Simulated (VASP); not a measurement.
# GaSb, energy and pressure at two fixed cells: which settings are enough?

GaSb, R3m (no. 160), 2 atoms in the cell. RMS-B86bl; PAW potentials Sb, Ga_d (PBE set). VASP 6.6.1.

Wanted: energy difference within 1 meV/atom; pressure within 0.1 GPa; forces within 0.005 eV/Å; gap on the mesh within 0.01 eV.

Second cell: the displaced cell, volume scaled by 1.03.

The series start from ENCUT (eV): 520; k mesh: 6 x 6 x 6; PREC and ADDGRID: Accurate; LASPH: yes; LMAXTAU: 6; EDIFF (eV): 1e-7; ALGO and mixing: Normal; LREAL: no; GGA_COMPAT: no. Each series keeps the choices made before it, and each single choice may use up half of a tolerance. Times cover all steps of a run.

## ENCUT (eV)

| ENCUT (eV) | Energy difference (meV/atom) | Pressure (GPa) | Forces, largest deviation (eV/Å) | Gap on the mesh (eV) | Time (s) |
|---|---|---|---|---|---|
| 300 | -2.3 | 1.65 | 0.0093 | 0.053 | 73 |
| 350 | -4.2 | 1.41 | 0.0204 | 0.049 | 95 |
| 400 | -4.1 | 1.34 | 0.0206 | 0.048 | 119 |
| 450 | -3.3 | 1.31 | 0.0342 | 0.049 | 136 |
| 520 | -2.5 | 1.36 | 0.0030 | 0.048 | 428 |
| 600 | -2.5 | 1.37 | 0.0004 | 0.050 | 234 |
| 700 | -2.5 | 1.37 | 0.0014 | 0.050 | 317 |
| 800 | -2.5 | 1.39 | 0.0015 | 0.050 | 484 |
| 900 (reference) | -2.9 | 1.40 | 0.0000 | 0.050 | 763 |

Chosen: 600, the loosest value from which every tighter one stays within half of the tolerance.

## k mesh

| k mesh | Energy difference (meV/atom) | Pressure (GPa) | Forces, largest deviation (eV/Å) | Gap on the mesh (eV) | Time (s) |
|---|---|---|---|---|---|
| 4 x 4 x 4 | -6.0 | 1.88 | 0.0320 | 0.029 | 255 |
| 6 x 6 x 6 | -2.5 | 1.37 | 0.0110 | 0.050 | 234 |
| 10 x 10 x 10 (reference) | -1.9 | 1.26 | 0.0000 | 0.058 | 1149 |

Chosen: 10 x 10 x 10; the next looser run is off by more than half of the tolerance, so convergence isn't shown beyond this value.

## PREC and ADDGRID

| PREC and ADDGRID | Energy difference (meV/atom) | Pressure (GPa) | Forces, largest deviation (eV/Å) | Gap on the mesh (eV) | Time (s) |
|---|---|---|---|---|---|
| Low | -2.8 | 1.45 | 0.0440 | 0.059 | 380 |
| Normal | -3.5 | 1.46 | 0.0220 | 0.055 | 310 |
| Accurate | -1.9 | 1.26 | 0.0000 | 0.058 | 1149 |
| Accurate, ADDGRID (reference) | -1.9 | 1.26 | 0.0000 | 0.058 | 738 |

Chosen: Accurate.

## LASPH

| LASPH | Energy difference (meV/atom) | Pressure (GPa) | Forces, largest deviation (eV/Å) | Gap on the mesh (eV) | Time (s) |
|---|---|---|---|---|---|
| no | -1.6 | 1.27 | 0.0029 | 0.061 | 808 |
| yes (reference) | -1.9 | 1.26 | 0.0000 | 0.058 | 1149 |

Chosen: yes; the one before it in the list is off by more than half of the tolerance.

A joint check of all choices isn't shown.

## The input

INCAR:
```
SYSTEM = GaSb
PREC     = Accurate       ! precision mode
ENCUT    = 600            ! plane-wave cutoff, eV
EDIFF    = 1E-7           ! SCF threshold, eV
ISMEAR   = 0              ! smearing method
SIGMA    = 0.02           ! smearing width, eV
LREAL    = .False.        ! projectors in reciprocal space
LASPH    = .True.         ! aspherical terms in the spheres
GGA_COMPAT= .False.      
ALGO     = Normal         ! electronic algorithm
NELM     = 150            ! most SCF steps
ISIF     = 2              ! what is computed and relaxed
LWAVE    = .False.        ! write WAVECAR
LCHARG   = .False.        ! write CHGCAR
METAGGA  = RMSB86BL       ! meta-GGA
LMIXTAU  = .True.       
NBANDS   = 16             ! bands
KPAR     = 4            
LMAXTAU  = 6             
```

KPOINTS:
```
Automatic mesh
0
Gamma
  10 10 10
  0 0 0
```

POSCAR.step1:
```
GaSb
1.0
    0.0000000000      3.0892890986      3.0892890986
    3.0892890986      0.0000000000      3.0892890986
    3.0892890986      3.0892890986      0.0000000000
Sb Ga
1 1
Direct
    0.7500000000      0.7500000000      0.7500000000
    0.0047184600      0.0047184600      0.0047184600
```

POSCAR.step2:
```
GaSb
1.0
    0.0000000000      3.0590000000      3.0590000000
    3.0590000000      0.0000000000      3.0590000000
    3.0590000000      3.0590000000      0.0000000000
Sb Ga
1 1
Direct
    0.7500000000      0.7500000000      0.7500000000
    0.0047184600      0.0047184600      0.0047184600
```

Commands (each step's output is kept before the next begins):
```
cat potpaw_PBE.64/Sb/POTCAR potpaw_PBE.64/Ga_d/POTCAR > POTCAR
cp POSCAR.step1 POSCAR
mpirun -np 4 vasp_std > vasp.out
rm WAVECAR CHG
cp POSCAR.step2 POSCAR
mpirun -np 4 vasp_std > vasp.out
```

Limits: One atom is displaced by 0.05 Å on purpose; pressure, forces and gap belong to that cell (POSCAR.step2), and the energy difference is that of POSCAR.step1 less this one.

The chosen input took VASP 6.6.1 1149 s on 4 cores (AMD EPYC 7R43 (Zen 3)), a shared host.

## An input that fails: few steps

The electronic loop stops at its limit of 5 steps.

Changes against the starting input:
```
- NELM = 150
+ NELM = 5
```
